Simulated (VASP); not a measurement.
# ScCo (Pm-3m) in VASP: notebook

Runs on ScCo. Level: PBEsol. Tasks: single point.

Everything below comes from runs of VASP 6.6.1. Logs are shortened: lines on timing, memory, paths and dates and some standing lists are left out, and cuts for length are marked.

**1. The cell of the first run**

It takes space group Pm-3m (No. 221, cubic). Conventional cell: a = 3.197 Å, b = 3.197 Å, c = 3.197 Å, α = 90.00°, β = 90.00°, γ = 90.00°. Sc (site symmetry m-3m) has 8 Co at 2.77 Å and 6 Sc at 3.20 Å within 3.6 Å. Co (site symmetry m-3m) has 8 Sc at 2.77 Å and 6 Co at 3.20 Å within 3.6 Å.

**2. Single point, PBEsol, collinear spin, ferromagnetic start**

File INCAR:

```
SYSTEM = ScCo
PREC     = Accurate       ! precision mode
ENCUT    = 600            ! plane-wave cutoff, eV
EDIFF    = 1E-6           ! SCF threshold, eV
ISMEAR   = -1             ! smearing method
SIGMA    = 0.1            ! smearing width, eV
LREAL    = .FALSE.        ! projectors in reciprocal space
LASPH    = .TRUE.         ! aspherical terms in the spheres
NELM     = 200            ! most SCF steps
ALGO     = Normal         ! electronic algorithm
ISIF     = 2              ! what is computed and relaxed
LWAVE    = .FALSE.        ! write WAVECAR
LCHARG   = .FALSE.        ! write CHGCAR
ISPIN    = 2              ! spin polarisation
MAGMOM   = 0 2.5          ! initial moments
LORBIT   = 11             ! projections on sites
LMAXMIX  = 4              ! l up to which the mixer works
GGA      = PS             ! functional
NBANDS   = 21             ! bands
GGA_COMPAT= .FALSE.
```

File KPOINTS:

```
regular mesh
0
G
  7 7 7
  0 0 0
```

File POSCAR:

```
ScCo
1.0
    3.1965665422      0.0000000000      0.0000000000
    0.0000000000      3.1965665422      0.0000000000
    0.0000000000      0.0000000000      3.1965665422
Sc Co
1 1
Direct
    0.5000000000      0.5000000000      0.5000000000
    0.0000000000      0.0000000000      0.0000000000
```

Potentials or basis: VASP PAW PBE potentials, release 64 (Sc_sv, Co).

Run with:

```sh
$ cat potpaw_PBE.64/Sc_sv/POTCAR potpaw_PBE.64/Co/POTCAR > POTCAR
$ mpirun -np 1 vasp_std > vasp.out
```

OUTCAR:

```text
SYSTEM = ScCo
   PREC = Accurate
   ENCUT = 600
   EDIFF = 1E-6
   ISMEAR = -1
   LREAL = .FALSE.
   LASPH = .TRUE.
   NELM = 200
   ISIF = 2
   ISPIN = 2
   LORBIT = 11
   GGA = PS

 ion  position               nearest neighbor table
   1  0.500  0.500  0.500-   2 2.77   2 2.77   2 2.77   2 2.77   2 2.77   2 2.77   2 2.77   2 2.77

   2  0.000  0.000  0.000-   1 2.77   1 2.77   1 2.77   1 2.77   1 2.77   1 2.77   1 2.77   1 2.77

  LATTYP: Found a simple cubic cell.
 ALAT       =     3.1965665422

  Lattice vectors:

 A1 = (   3.1965665422,   0.0000000000,   0.0000000000)
 A2 = (   0.0000000000,   3.1965665422,   0.0000000000)
 A3 = (   0.0000000000,   0.0000000000,   3.1965665422)

Analysis of symmetry for initial positions (statically):
=====================================================================
 Subroutine PRICEL returns:
 Original cell was already a primitive cell.

 Routine SETGRP: Setting up the symmetry group for a
 simple cubic supercell.

 Subroutine GETGRP returns: Found 48 space group operations
 (whereof 48 operations were pure point group operations)
 out of a pool of 48 trial point group operations.

The static configuration has the point symmetry O_h .

Analysis of symmetry for dynamics (positions and initial velocities):
=====================================================================
 Subroutine PRICEL returns:
 Original cell was already a primitive cell.

 Routine SETGRP: Setting up the symmetry group for a
 simple cubic supercell.

 Subroutine GETGRP returns: Found 48 space group operations
 (whereof 48 operations were pure point group operations)
 out of a pool of 48 trial point group operations.

The dynamic configuration has the point symmetry O_h .

Analysis of structural, dynamic, and magnetic symmetry:
=====================================================================
 Subroutine PRICEL returns:
 Original cell was already a primitive cell.

 Routine SETGRP: Setting up the symmetry group for a
 simple cubic supercell.

 Subroutine GETGRP returns: Found 48 space group operations
 (whereof 48 operations were pure point group operations)
 out of a pool of 48 trial point group operations.

The overall configuration has the point symmetry O_h .

 Subroutine INISYM returns: Found 48 space group operations
 (whereof 48 operations are pure point group operations),
 and found     1 'primitive' translations

----------------------------------------------------------------------------------------

                                     Primitive cell

  volume of cell :      32.6626

  direct lattice vectors                    reciprocal lattice vectors
     3.196566542  0.000000000  0.000000000     0.312835659  0.000000000  0.000000000
     0.000000000  3.196566542  0.000000000     0.000000000  0.312835659  0.000000000
     0.000000000  0.000000000  3.196566542     0.000000000  0.000000000  0.312835659

  length of vectors
     3.196566542  3.196566542  3.196566542     0.312835659  0.312835659  0.312835659

  position of ions in fractional coordinates (direct lattice)
     0.500000000  0.500000000  0.500000000
     0.000000000  0.000000000  0.000000000

  ion indices of the primitive-cell ions
   primitive index   ion index
                 1           1
                 2           2

----------------------------------------------------------------------------------------

 KPOINTS: regular mesh

Automatic generation of k-mesh.
 Grid dimensions read from file:
 generate k-points for:    7    7    7

 Generating k-lattice:

  Cartesian coordinates                     Fractional coordinates (reciprocal lattice)
     0.044690808  0.000000000  0.000000000     0.142857143  0.000000000  0.000000000
     0.000000000  0.044690808  0.000000000     0.000000000  0.142857143  0.000000000
     0.000000000  0.000000000  0.044690808     0.000000000  0.000000000  0.142857143

  Length of vectors
     0.044690808  0.044690808  0.044690808

  Shift w.r.t. Gamma in fractional coordinates (k-lattice)
     0.000000000  0.000000000  0.000000000

 Subroutine IBZKPT returns following result:
 ===========================================

 Found     20 irreducible k-points:

 Following reciprocal coordinates:
            Coordinates               Weight
  0.000000  0.000000  0.000000      1.000000
  0.142857  0.000000  0.000000      6.000000
  0.285714  0.000000  0.000000      6.000000
  0.428571  0.000000  0.000000      6.000000
  0.142857  0.142857  0.000000     12.000000
  0.285714  0.142857  0.000000     24.000000
[... 12 lines left out ...]
  0.428571  0.428571  0.285714     24.000000
  0.428571  0.428571  0.428571      8.000000
   k-points           NKPTS =     20   k-points in BZ     NKDIM =     20   number of bands    NBANDS=     21
   number of dos      NEDOS =    301   number of ions     NIONS =      2
   total plane-waves  NPLWV =  21952
   dimension x,y,z NGX =    28 NGY =   28 NGZ =   28
   dimension x,y,z NGXF=    56 NGYF=   56 NGZF=   56
   ions per type =               1   1
   NGX,Y,Z   is equivalent  to a cutoff of  14.56, 14.56, 14.56 a.u.
   NGXF,Y,Z  is equivalent  to a cutoff of  29.12, 29.12, 29.12 a.u.
 SYSTEM =  ScCo
   PREC   = accura    normal or accurate (medium, high low for compatibility)
   ISTART =      0    job   : 0-new  1-cont  2-samecut
   ICHARG =      2    charge: 1-file 2-atom 10-const
   ISPIN  =      2    spin polarized calculation?
   LNONCOLLINEAR =      F non collinear calculations
   LSORBIT =      F    spin-orbit coupling
   LASPH  =      T    aspherical Exc in radial PAW
   ENCUT  =  600.0 eV  44.10 Ry    6.64 a.u.   6.38  6.38  6.38*2*pi/ulx,y,z
   NELM   =    200;   NELMIN=  2; NELMDL= -5     # of ELM steps
   EDIFF  = 0.1E-05   stopping-criterion for ELM
   LREAL  =      F    real-space projection
   EDIFFG = 0.1E-04   stopping-criterion for IOM
   NSW    =      0    number of steps for IOM
   IBRION =     -1    ionic relax: 0-MD 1-quasi-New 2-CG
   NFREE  =      0    steps in history (QN), initial steepest desc. (CG)
   ISIF   =      2    stress and relaxation
   ISYM   =      2    0-nonsym 1-usesym 2-fastsym
   POTIM  = 0.5000    time-step for ionic-motion
   TEBEG  =    0.0;   TEEND  =   0.0 temperature during run
   PSTRESS=    0.0 pullay stress
   NELECT =      20.0000    total number of electrons
   NUPDOWN=      -1.0000    fix difference up-down
   EMIN   =  10.00;   EMAX   =-10.00  energy-range for DOS
   EFERMI =   0.00;   METHOD = LEGACY
   ISMEAR =    -1;   SIGMA  =   0.10  broadening in eV -4-tet -1-fermi 0-gaus
   EFERMI_NEDOS =   21; number of points for ismear=-14 and -15
   IALGO  =     38    algorithm
   IMIX   =      4    mixing-type and parameters
     AMIX     =   0.40;   BMIX     =  1.00
     AMIX_MAG =   1.60;   BMIX_MAG =  1.00
  volume/ion in A,a.u.               =      16.33       110.21
  Fermi-wavevector in a.u.,A,eV,Ry     =   1.390169  2.627039 26.294227  1.932571
  Thomas-Fermi vector in A             =   2.514130
   LORBIT       =     11    0 simple, 1 ext, 2 COOP (PROOUT), +10 PAW based schemes
   GGA     = PS    functional components
   LHFCALC =     F    Hartree Fock is set to
   AEXX    =    0.0000 exact exchange contribution
   IVDW    =     0    specifies the selected vdW correction
   LEPSILON=     F    determine dielectric tensor
   LRPA    =     F    only Hartree local field effects (RPA)
 spin polarized calculation
  energy-cutoff  :      600.00
  volume of cell :       32.66
 maximum number of plane-waves:      1100
 NGX is ok and might be reduce to    28
   NGX = 13   NGY = 13   NGZ = 13

 number of electron      20.0000001 magnetization      -0.1127968

 number of electron      20.0000001 magnetization       0.0000986

 Free energy of the ion-electron system (eV)
  ---------------------------------------------------
  ext. energy  EPLUGINS =         0.00000000
  ---------------------------------------------------
  free energy    TOTEN  =       -14.95336549 eV

  energy without entropy =      -14.92812454  energy(sigma->0) =      -14.94074502

 E-fermi :   5.8712     XC(G=0): -11.5911

 val. band max:        5.7999528093   @ k =   0.4286   0.4286   0.0000
 cond. band min:       5.9706741556   @ k =   0.4286   0.4286   0.4286
 fundamental gap:      0.1707213464
 Fermi energy:         5.8712072680

 spin component 1

 k-point     1 :       0.0000    0.0000    0.0000
  band No.  band energies     occupation
      1     -42.9008      1.00000
      2     -21.4989      1.00000
      3     -21.4989      1.00000
      4     -21.4989      1.00000
      5      -0.4894      1.00000
      6       3.4316      1.00000
[... 13 lines left out ...]
     20      20.3995      0.00000
     21      22.2839      0.00000
[... 433 lines left out ...]
 k-point    20 :       0.4286    0.4286    0.4286
  band No.  band energies     occupation
      1     -42.8235      1.00000
      2     -21.7023      1.00000
      3     -21.7014      1.00000
      4     -21.7014      1.00000
      5       4.2773      1.00000
      6       4.3965      1.00000
[... 13 lines left out ...]
     20      16.2640      0.00000
     21      16.7201      0.00000
 Fermi energy:         5.8712072680

 spin component 2

 k-point     1 :       0.0000    0.0000    0.0000
  band No.  band energies     occupation
      1     -42.9009      1.00000
      2     -21.4990      1.00000
      3     -21.4990      1.00000
      4     -21.4990      1.00000
      5      -0.4896      1.00000
      6       3.4319      1.00000
[... 13 lines left out ...]
     20      20.3994      0.00000
     21      22.2839      0.00000
[... 433 lines left out ...]
 k-point    20 :       0.4286    0.4286    0.4286
  band No.  band energies     occupation
      1     -42.8236      1.00000
      2     -21.7025      1.00000
      3     -21.7015      1.00000
      4     -21.7015      1.00000
      5       4.2775      1.00000
      6       4.3967      1.00000
[... 13 lines left out ...]
     20      16.2639      0.00000
     21      16.7199      0.00000

------------------------ aborting loop because EDIFF is reached ----------------------------------------

  FORCE on cell =-STRESS in cart. coord.  units (eV):
  Direction    XX          YY          ZZ          XY          YZ          ZX
  --------------------------------------------------------------------------------------
  -------------------------------------------------------------------------------------
  Total       -2.4891361     -2.4891361     -2.4891361     -0.0000000      0.0000000     -0.0000000
  in kB     -122.0978407   -122.0978407   -122.0978407     -0.0000000      0.0000000     -0.0000000
  external PRESSURE =    -122.0978407 kB  Pullay stress =       0.0000000 kB

 VOLUME and BASIS-vectors are now :
 -----------------------------------------------------------------------------
  energy-cutoff  :      600.00
  volume of cell :       32.66
      direct lattice vectors                 reciprocal lattice vectors
     3.196566542  0.000000000  0.000000000     0.312835659  0.000000000  0.000000000
     0.000000000  3.196566542  0.000000000     0.000000000  0.312835659  0.000000000
     0.000000000  0.000000000  3.196566542     0.000000000  0.000000000  0.312835659

 POSITION                                       TOTAL-FORCE (eV/Angst)
 -----------------------------------------------------------------------------------
      1.59828      1.59828      1.59828         0.000000      0.000000      0.000000
      0.00000      0.00000      0.00000         0.000000      0.000000      0.000000
 -----------------------------------------------------------------------------------
    total drift:                                0.000000      0.000000      0.000000

  FREE ENERGIE OF THE ION-ELECTRON SYSTEM (eV)
  ---------------------------------------------------
  free  energy   TOTEN  =       -14.9533654921 eV

  energy  without entropy=      -14.9281245403  energy(sigma->0) =      -14.94074502

 total charge

# of ion       s       p       d       tot
------------------------------------------
    1        2.271   6.169   1.047   9.488
    2        0.469   0.298   7.349   8.116
--------------------------------------------------
tot          2.740   6.468   8.396  17.604

 magnetization (x)

# of ion       s       p       d       tot
------------------------------------------
    1       -0.000  -0.000  -0.000  -0.000
    2        0.000  -0.000   0.000   0.000
--------------------------------------------------
tot          0.000  -0.000   0.000   0.000
```

Run time: 43 s. Hardware: 1 thread of Intel Xeon 8481C, shared host; peak memory 0.19 GiB.

Results:

```
Free energy                                           : -14.9534 eV
Pressure                                              : -12.2 GPa
Net moment                                            : 0.00 μB per cell
Valence electrons inside the program's atomic spheres : Sc 9.49; Co 8.12
```

Caveat: the cell stands under tension; the moments typed at the start vanished in this run; the PAW data sets were made with another functional, which shifts forces and pressure a little.

**3. Single point, PBEsol, collinear spin, ferromagnetic start**

This run uses another cell than the first one, of 14.00 Å³/atom.

File INCAR:

```
PREC = Accurate ; ENCUT = 600
EDIFF = 1E-6 ; ISMEAR = -1
SIGMA = 0.1 ; LREAL = F
LASPH = T ; NELM = 200
ALGO = Normal ; ISIF = 2
LWAVE = F ; LCHARG = F
ISPIN = 2 ; MAGMOM = 0 2.5
LORBIT = 11 ; LMAXMIX = 4
GGA = PS ; NBANDS = 21
GGA_COMPAT = F
```

File KPOINTS:

```
regular mesh
0
Gamma
  7 7 7
```

File POSCAR:

```
ScCo
1.0
    3.0364641146      0.0000000000      0.0000000000
    0.0000000000      3.0364641146      0.0000000000
    0.0000000000      0.0000000000      3.0364641146
Sc Co
1 1
Direct
    0.5000000000      0.5000000000      0.5000000000
    0.0000000000      0.0000000000      0.0000000000
```

Potentials or basis: VASP PAW PBE potentials, release 64 (Sc_sv, Co).

Run with:

```sh
$ cat potpaw_PBE.64/Sc_sv/POTCAR potpaw_PBE.64/Co/POTCAR > POTCAR
$ mpirun -np 1 vasp_std > vasp.out
```

Wall time 25 s (1 thread of Intel Xeon (Emerald Rapids), shared host); peak memory 0.16 GiB.

Results (log left out):

```
Free energy                                           : -15.0889 eV
Pressure                                              : 5.2 GPa
Net moment                                            : 0.00 μB per cell
Valence electrons inside the program's atomic spheres : Sc 9.74; Co 8.31
```

Levels at points of the mesh, in eV from the Fermi level:
Spin up:
| k point | band 8 | band 9 | band 10 | band 11 | band 12 | band 13 |
| --- | --- | --- | --- | --- | --- | --- |
| (0.00, 0.00, 0.00) | -0.93 | -0.93 | -0.93 | 1.95 | 1.95 | 4.78 |
Spin down:
| k point | band 6 | band 7 | band 8 | band 9 | band 10 | band 11 | band 12 | band 13 | band 14 | band 15 |
| --- | --- | --- | --- | --- | --- | --- | --- | --- | --- | --- |
| (0.00, 0.00, 0.00) | -3.12 | -3.12 | -0.93 | -0.93 | -0.93 | 1.95 | 1.95 | 4.78 | 4.78 | 4.78 |

Caveat: the cell stands under pressure; the moments typed at the start vanished in this run; the PAW data sets were made with another functional, which shifts forces and pressure a little.

**4. Single point, PBEsol, collinear spin, ferromagnetic start**

This run uses another cell than the first one, of 14.78 Å³/atom.

File INCAR:

```
SYSTEM = ScCo
PREC = Accurate ; ENCUT = 600
EDIFF = 1E-6 ; ISMEAR = -1
SIGMA = 0.1 ; LREAL = .FALSE.
LASPH = .TRUE. ; NELM = 200
ALGO = Normal ; ISIF = 2
LWAVE = .FALSE. ; LCHARG = .TRUE.
ISPIN = 2 ; MAGMOM = 0 2.5
LORBIT = 11 ; LMAXMIX = 4
GGA = PS ; LELF = .TRUE.
LVHAR = .TRUE. ; NBANDS = 21
GGA_COMPAT = .FALSE.
```

File KPOINTS:

```
Automatic mesh
0
G
  7 7 7
  0 0 0
```

File POSCAR:

```
ScCo
1.0
    3.0916846155      0.0000000000      0.0000000000
    0.0000000000      3.0916846155      0.0000000000
    0.0000000000      0.0000000000      3.0916846155
Sc Co
1 1
Direct
    0.5000000000      0.5000000000      0.5000000000
    0.0000000000      0.0000000000      0.0000000000
```

Run with:

```sh
$ cat potpaw_PBE.64/Sc_sv/POTCAR potpaw_PBE.64/Co/POTCAR > POTCAR
$ mpirun -np 1 vasp_std > vasp.out
```

It took 42 s on 1 thread of Intel Xeon 8481C, shared host; peak memory 0.18 GiB.

The run converged. Its results:

- Free energy: -15.1019 eV
- Pressure: -2.3 GPa
- Net moment: 0.00 μB per cell
- Valence electrons inside the program's atomic spheres: Sc 9.65; Co 8.24

Levels at points of the mesh, in eV from the Fermi level:
Spin up:
```tsv
k point	band 6	band 7	band 8	band 9	band 10	band 11	band 12	band 13	band 14	band 15
(0.00, 0.00, 0.00)	-2.86	-2.86	-0.83	-0.83	-0.83	1.89	1.89	4.55	4.55	4.55
```
Spin down:
| k point | band 8 | band 9 | band 10 | band 11 | band 12 | band 13 |
| --- | --- | --- | --- | --- | --- | --- |
| (0.00, 0.00, 0.00) | -0.83 | -0.83 | -0.83 | 1.89 | 1.89 | 4.55 |

Caveat: the moments typed at the start vanished in this run; the PAW data sets were made with another functional, which shifts forces and pressure a little.
